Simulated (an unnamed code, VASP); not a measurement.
# BeS in two plane-wave programs

Aim: how closely do two programs agree when they are given the same cell, functional and k mesh? The cell is taken from a series of runs on this material, whose earlier steps may have relaxed, scaled, displaced or heated it; both programs get it as it stands.

Calculated with the unnamed code; plane waves, with VASP 6.6.1 beside it; PBE.

### Step 1. Starting point

Symmetry: F-43m, No. 216, cubic system. The conventional cell has a = 4.882 Å, b = 4.882 Å, c = 4.882 Å, α = 90.00°, β = 90.00°, γ = 90.00°. Nearest to S lie 4 Be at 2.11 Å. Nearest to Be lie 4 S at 2.11 Å. Farther neighbours and most contacts between anions are not listed.

### Step 2. The unnamed code: single point, PBE

The unnamed code runs on its default PAW (the set named soft_2) files.

A single point takes one fixed geometry, so differences don't come from the geometry; what else differs is listed under the comparison.

Input file input.yaml:

```yaml
crystal:
  lattice:
    - [0.0, 2.4410600707, 2.4410600707]
    - [2.4410600707, 0.0, 2.4410600707]
    - [2.4410600707, 2.4410600707, 0.0]
  atoms:
    - { symbol: S, position: [0.75, 0.75, 0.75] }
    - { symbol: Be, position: [0.0, 0.0, 0.0] }
kpoints:
  mp_grid: { grid: [8, 8, 8] }
scf:
  occupations: { method: fixed }
hamiltonian:
  xc: pbe
  pseudopotentials: { kind: paw }
output:
  optics:
    e_range: [0, 20]
    de: 0.05
    sigma: 0.15
    nscf_kmesh: { grid: [11, 11, 11] }
    bands: auto
```

Command:

```console
$ dft run input.yaml --threads 2 --pin off --max-ram 5120MiB --backend cpu --events-out ev --progress --plain --runs-dir out
```

Numbers of over 12 decimals in the logs are rounded to 6 here.

The program printed:

```text
Engine: dft, aarch64-unknown-linux-gnu
Pseudopotentials: kind: paw
Pseudopotential: S, paw, valence charge 6, recommended cutoff 420 eV (normal), S.paw
Pseudopotential: Be, paw, valence charge 2, recommended cutoff 420 eV (normal), Be.paw
Functional definition: PBE
  parameter kappa = 0.804
  parameter beta = 0.066725
  exchange = pbe_x(kappa = kappa, mu = beta*pi^2/3)
  correlation = pbe_c(beta = beta)
Crystal: 2 atoms, lattice volume = 29.091 Å³
Basis set: ecut = 420 eV, 537 PW (Γ)
Bands: 8, of which v1, the nominal top of the filled ones, is band 4 counted from 1 (3 counted from 0)
Symmetry: 24 space group operations
Space group: F-43m (ITA 216), of the structure as read, at distance tolerance 3.1e-5 Å
k-points: 29 of 512 (time reversal used)
Non-local potential: S, projectors of the file, l = 0: 2, l = 1: 2, l = 2: 2
Non-local potential: Be, projectors of the file, l = 0: 2, l = 1: 2, l = 2: 1
PAW form: soft (Blöchl's): semilocal exchange-correlation on the pseudo side does not see the compensation charge
PAW one-centre angular grid: S, 110 points (default); XC on 64 Gauss nodes
PAW one-centre angular grid: Be, 110 points (default); XC on 64 Gauss nodes
Initial density: superposition of atomic densities (neutral atoms: chi_scale 0, normalization atom), corrected by the library's trained network
Initial wavefunctions: pseudopotential atomic-orbital guess
Functional: x = pbe(κ = 0.804, μ = 0.219515), c = pbe(β = 0.066725)
SCF iter   1: F=—  HF=-996.965713 eV  |F-HF|=—  |Δ(HF+E_count)|=         —  Δρ=6.66e-4  dr2=1.12e-4  ethr=1.77e-3  ⟨swp⟩=4.7  Hψ=1674  notcnv=0  defer=43
preconditioner: auto → none  [insulator: Δε(μ)=3.152 eV  Ē_g=12.675 eV  n_scr=0 (ndim 8)  ℏωp=19.5 eV  f_vac=0.000  ε∞_Penn≈3.4]
SCF iter   2: F=—  HF=-996.965305 eV  |F-HF|=—  |Δ(HF+E_count)|=   4.09e-4  Δρ=4.72e-4  dr2=6.31e-5  ethr=1.40e-6  ⟨swp⟩=2.2  Hψ=639  notcnv=0  defer=52
SCF iter   3: F=—  HF=-996.965320 eV  |F-HF|=—  |Δ(HF+E_count)|=   1.53e-5  Δρ=1.68e-4  dr2=3.32e-6  ethr=7.88e-7  ⟨swp⟩=2.2  Hψ=338  notcnv=0  defer=43
SCF iter   4: F=—  HF=-996.965350 eV  |F-HF|=—  |Δ(HF+E_count)|=   3.04e-5  Δρ=5.69e-5  dr2=7.38e-7  ethr=4.15e-8  ⟨swp⟩=2.1  Hψ=347  notcnv=0  defer=10
SCF iter   5: F=—  HF=-996.965354 eV  |F-HF|=—  |Δ(HF+E_count)|=   3.89e-6  Δρ=1.47e-5  dr2=7.61e-8  ethr=9.22e-9  ⟨swp⟩=2.5  Hψ=341  notcnv=0
SCF iter   6: F=—  HF=-996.965354 eV  |F-HF|=—  |Δ(HF+E_count)|=  8.61e-10  Δρ=2.09e-6  dr2=1.55e-9  ethr=9.51e-10  ⟨swp⟩=2.7  Hψ=363  notcnv=0
SCF iter   7: F=—  HF=-996.965354 eV  |F-HF|=—  |Δ(HF+E_count)|=  4.02e-10  Δρ=1.91e-7  dr2=1.35e-11  ethr=1.94e-11  ⟨swp⟩=2.3  Hψ=354  notcnv=0
SCF iter   8: F=-996.965354 eV  HF=-996.965354 eV  |F-HF|=9.09e-13  |Δ(HF+E_count)|=  4.66e-12  Δρ=4.81e-8  dr2=8.91e-13  ethr=1.00e-12  ⟨swp⟩=3.8  Hψ=954  notcnv=0
SCF 1 converged in 8 iterations: F = -996.965354 eV  dr2 = 8.91e-13
  greatest PAW one-centre occupation: 0.848 electrons in one spin orbital (limit 2), on the S atom at site 0 (counted from 0), in its partial waves of l = 0
NSCF: frozen V_eff on 56 k-points
NSCF: frozen V_eff on 1 k-points
[...]
output.optics: what the bands over the 23 summed would add to eps1, eps2 and the energy-loss function is held between a lower and an upper bound (6 Lanczos steps). eps1, eps2 and their loss function (loss_summed_bands) are given on every row as the summed bands alone make them. Along an axis, on a row where the two bounds hold the loss function to about 1 % of the greater of itself and 0.5 % of |1/eps|, its cell (loss_completed) is given, with the completed eps1 and eps2 that it is formed of (a cell that is left empty reads nan in the table and null in the record). The two bounds hold it so along every axis on all 401 rows up to 20.000 eV. [rest of the remark cut]
SCF converged after 8 iterations
Free energy (F): -996.965354 eV
Harris-Foulkes:  -996.965354 eV  (|F-HF|=9.09e-13)
Internal energy: -996.965354 eV  (E = F + TS)
E sigma→0 (E₀):  -996.965354 eV
Fermi energy:    5.114320 eV
--- Per-component energies (eV) ---
  E_band       = 0.236624
  E_kinetic    = 127.736212
  E_local      = -117.863119  (includes V_loc(G=0)·N_el)
  E_nonlocal   = 32.706926
  E_hartree    = 36.299588
  E_xc         = -117.092421
  E_vxc        = -108.548480  (∫ρ·V_xc dr)
  E_paw        = -659.911290  (= ΣΔE_a)
  E_vpaw       = -6.394086  (= ΣTr[D̂ρ^β])
  E_aug_tail   = 0.000001  (compensation charges beyond the density's cutoff)
  E_ewald      = -298.841251
  E_smearing   = -0.000000  (= −TS)
  E_closure    = 0.000000  (closes the sum)
  Σ components = -996.965354   (vs F -996.965354, Δ=0.00e0)
--- Band table (eV; the first three rows and the last of 29) ---
  k-point 0: bands = ["-8.4458", "5.1143", "5.1143", "5.1143", "10.7738", "10.7738", "10.7738", "10.8351"]
  k-point 1: bands = ["-8.2732", "3.9367", "4.9214", "4.9214", "10.6615", "11.1197", "11.1197", "12.1370"]
  k-point 2: bands = ["-7.7989", "1.8757", "4.5348", "4.5348", "10.5987", "11.6537", "11.6537", "14.2286"]
  k-point 28: bands = ["-6.3148", "0.9367", "1.3504", "1.8631", "11.5573", "13.1815", "13.4687", "13.8281"]
```

The job ended after 9.1 s (2 threads of Arm Neoverse V1, shared host).

The column dr2 measures how far the density is from self-consistency, as an energy; F and HF (Harris–Foulkes) agree once it is small.

### Step 3. VASP: single point, PBE

The same cell, functional and mesh now go to VASP, with its own data sets.

Lines of VASP's logs that name or quote its potential files are left out.

Input file INCAR:

```
SYSTEM = BeS
  PREC = Accurate
  ENCUT = 520
  EDIFF = 1E-6
  ISMEAR = 0
  SIGMA = 0.01
  LREAL = .FALSE.
  LASPH = .TRUE.
  NELM = 80
  ALGO = Normal
  ISIF = 2
  LWAVE = .FALSE.
  LCHARG = .FALSE.
  GGA = PE
  NBANDS = 11
```

Input file POSCAR:

```
BeS
1.0
    0.0000000000      2.4410600707      2.4410600707
    2.4410600707      0.0000000000      2.4410600707
    2.4410600707      2.4410600707      0.0000000000
S Be
1 1
Direct
    0.7500000000      0.7500000000      0.7500000000
    0.0000000000      0.0000000000      0.0000000000
```

Input file KPOINTS:

```
regular mesh
0
G
  8 8 8
  0 0 0
```

Potentials, in the order of the species: S and Be (PBE family, release 64).

Command:

```console
$ mpirun -np 1 vasp_std > vasp.out
```

The program printed:

```text
[banner, memory and clock lines left out]
POSCAR found type information on POSCAR S Be
 POSCAR found :  2 types and       2 ions
 LDA part: xc-table for (Slater+PW92), standard interpolation
 POSCAR, INCAR and KPOINTS ok, starting setup
 FFT: planning ... GRIDC
 FFT: planning ... GRID_SOFT
 FFT: planning ... GRID
 WAVECAR not read
 entering main loop
N       E                     dE             d eps       ncg     rms          rms(c)
DAV:   1     0.206577814964E+02    0.20658E+02   -0.38339E+03   638   0.618E+02
DAV:   2    -0.900139069727E+01   -0.29659E+02   -0.28082E+02   867   0.116E+02
DAV:   3    -0.101705980151E+02   -0.11692E+01   -0.11671E+01   799   0.232E+01
DAV:   4    -0.101780346475E+02   -0.74366E-02   -0.74353E-02   810   0.221E+00
DAV:   5    -0.101780942344E+02   -0.59587E-04   -0.59586E-04   815   0.185E-01    0.551E+00
DAV:   6    -0.100492675958E+02    0.12883E+00   -0.11956E-01   731   0.163E+00    0.376E+00
DAV:   7    -0.100118417244E+02    0.37426E-01   -0.11095E-01   807   0.174E+00    0.102E+00
DAV:   8    -0.100130999617E+02   -0.12582E-02   -0.65360E-03   821   0.409E-01    0.138E-01
DAV:   9    -0.100131952124E+02   -0.95251E-04   -0.50782E-04   803   0.142E-01    0.281E-02
DAV:  10    -0.100132426979E+02   -0.47486E-04   -0.78820E-05   766   0.504E-02    0.106E-02
DAV:  11    -0.100132475823E+02   -0.48843E-05   -0.16995E-05   796   0.213E-02    0.886E-03
DAV:  12    -0.100132478680E+02   -0.28572E-06   -0.42759E-07   582   0.463E-03
   1 F= -.10013248E+02 E0= -.10013248E+02  d E =-.192856E-22
```

OUTCAR, selected parts (step 3):

```text
 ion  position               nearest neighbor table
   1  0.750  0.750  0.750-   2 2.11   2 2.11   2 2.11   2 2.11
   2  0.000  0.000  0.000-   1 2.11   1 2.11   1 2.11   1 2.11

----------------------------------------------------------------------------------------

  volume of cell :      29.0915

  direct lattice vectors                    reciprocal lattice vectors
     0.000000000  2.441060071  2.441060071    -0.204829044  0.204829044  0.204829044
     2.441060071  0.000000000  2.441060071     0.204829044 -0.204829044  0.204829044
     2.441060071  2.441060071  0.000000000     0.204829044  0.204829044 -0.204829044

 Following reciprocal coordinates:
            Coordinates               Weight
  0.000000  0.000000  0.000000      1.000000
  0.125000  0.000000  0.000000      8.000000
  0.250000  0.000000  0.000000      8.000000
  0.375000  0.000000  0.000000      8.000000
  0.500000  0.000000  0.000000      4.000000
  0.125000  0.125000  0.000000      6.000000
  0.250000  0.125000  0.000000     24.000000
  0.375000  0.125000  0.000000     24.000000
  0.500000  0.125000  0.000000     24.000000
 -0.375000  0.125000  0.000000     24.000000
 -0.250000  0.125000  0.000000     24.000000
 -0.125000  0.125000  0.000000     12.000000
  0.250000  0.250000  0.000000      6.000000
  0.375000  0.250000  0.000000     24.000000
  0.500000  0.250000  0.000000     24.000000
 -0.375000  0.250000  0.000000     24.000000
 -0.250000  0.250000  0.000000     12.000000
  0.375000  0.375000  0.000000      6.000000
  0.500000  0.375000  0.000000     24.000000
 -0.375000  0.375000  0.000000     12.000000
  0.500000  0.500000  0.000000      3.000000
  0.375000  0.250000  0.125000     24.000000
  0.500000  0.250000  0.125000     48.000000
 -0.375000  0.250000  0.125000     24.000000
 [... further k-points ...]
   k-points           NKPTS =     29   k-points in BZ     NKDIM =     29   number of bands    NBANDS=     11
   number of dos      NEDOS =    301   number of ions     NIONS =      2
   total plane-waves  NPLWV =  21952
[...]
k-point     8 :       0.3750    0.1250    0.0000
  band No.  band energies     occupation
      1      -8.4135      2.00000
      2      -0.3933      2.00000
      3       2.6651      2.00000
      4       2.6869      2.00000
      5       9.4998      0.00000
      6      10.8607      0.00000
      7      11.5479      0.00000
      8      12.8039      0.00000
      9      16.6286      0.00000
     10      18.0413      0.00000
     11      18.8761      0.00000

 k-point     9 :       0.5000    0.1250    0.0000
  band No.  band energies     occupation
      1      -7.9708      2.00000
      2      -1.4348      2.00000
      3       2.2822      2.00000
      4       2.6621      2.00000
      5       9.6166      0.00000
      6      10.7471      0.00000
      7      11.2800      0.00000
      8      14.5275      0.00000
      9      17.3136      0.00000
     10      18.8228      0.00000
     11      19.5439      0.00000

 k-point    10 :      -0.3750    0.1250    0.0000
  band No.  band energies     occupation
      1      -8.0765      2.00000
      2      -1.2049      2.00000
      3       2.1079      2.00000
      4       2.9251      2.00000
      5       9.8574      0.00000
      6      10.7714      0.00000
      7      11.0414      0.00000
      8      14.6412      0.00000
      9      16.5764      0.00000
     10      17.7665      0.00000
     11      19.7711      0.00000

 [... further k-points ...]

------------------------ aborting loop because EDIFF is reached ----------------------------------------

  FORCE on cell =-STRESS in cart. coord.  units (eV):
  Direction    XX          YY          ZZ          XY          YZ          ZX
  --------------------------------------------------------------------------------------
  augment   -17.27760   -17.27760   -17.27760    -0.00000    -0.00000    -0.00000
  -------------------------------------------------------------------------------------
  Total       -0.0589761     -0.0589761     -0.0589761     -0.0000000      0.0000000      0.0000000
  in kB       -3.2480382     -3.2480382     -3.2480382     -0.0000000      0.0000000      0.0000000
  external PRESSURE =      -3.2480382 kB  Pullay stress =       0.0000000 kB

 VOLUME and BASIS-vectors are now :
 -----------------------------------------------------------------------------
  energy-cutoff  :      520.00
  volume of cell :       29.09
      direct lattice vectors                 reciprocal lattice vectors
     0.000000000  2.441060071  2.441060071    -0.204829044  0.204829044  0.204829044
     2.441060071  0.000000000  2.441060071     0.204829044 -0.204829044  0.204829044
     2.441060071  2.441060071  0.000000000     0.204829044  0.204829044 -0.204829044

 POSITION                                       TOTAL-FORCE (eV/Angst)
 -----------------------------------------------------------------------------------
      3.66159      3.66159      3.66159         0.000000      0.000000      0.000000
      0.00000      0.00000      0.00000        -0.000000     -0.000000     -0.000000
 -----------------------------------------------------------------------------------
    total drift:                               -0.000000     -0.000000     -0.000000

  FREE ENERGIE OF THE ION-ELECTRON SYSTEM (eV)
  ---------------------------------------------------
  free  energy   TOTEN  =       -10.0132478680 eV

  energy  without entropy=      -10.0132478680  energy(sigma->0) =      -10.01324787

[... 14 further parts left out ...]
```

The run ends at a pressure of -0.32 GPa.

### Step 4. Comparison

Known differences besides the potentials themselves: fixed occupations in the unnamed code, narrow Gaussian smearing in VASP; the cutoff is 420 eV in the unnamed code and 520 eV in VASP. Total energies have different zeros and are not compared.

Both answers:

| quantity | unnamed code | VASP | difference |
| --- | --- | --- | --- |
| gap on the k mesh (eV) | 3.153 | 3.154 | -0.001 |

A gap on the mesh is an upper bound, since the band edges may lie between its points.

### Step 5. Summary of results

```yaml
difference_in_gap_on_the_k_mesh_single_point_pbe: -0.0012 eV
```

In words: The difference in gap on the k mesh is -0.0012 eV (single point, PBE), within the 0.08 eV picked in this series as the mark of a large difference. How closely two codes agree says nothing of how well the functional describes the real material.

[Lines on the potential files, build, host, timing and source positions are cut from VASP's logs without a mark.]

[Logs are printed without paths, hosts, clocks, repeated set-up lines and the standing remarks that a program may print on its own settings, such as how far it seeks lower states.]

[Hosts, paths, dates, database ids (printed as entryN), source tags and the programs' standing remarks are cut or masked in the printed files.]

[VASP runs that did not converge can be left out without a line of their own.]
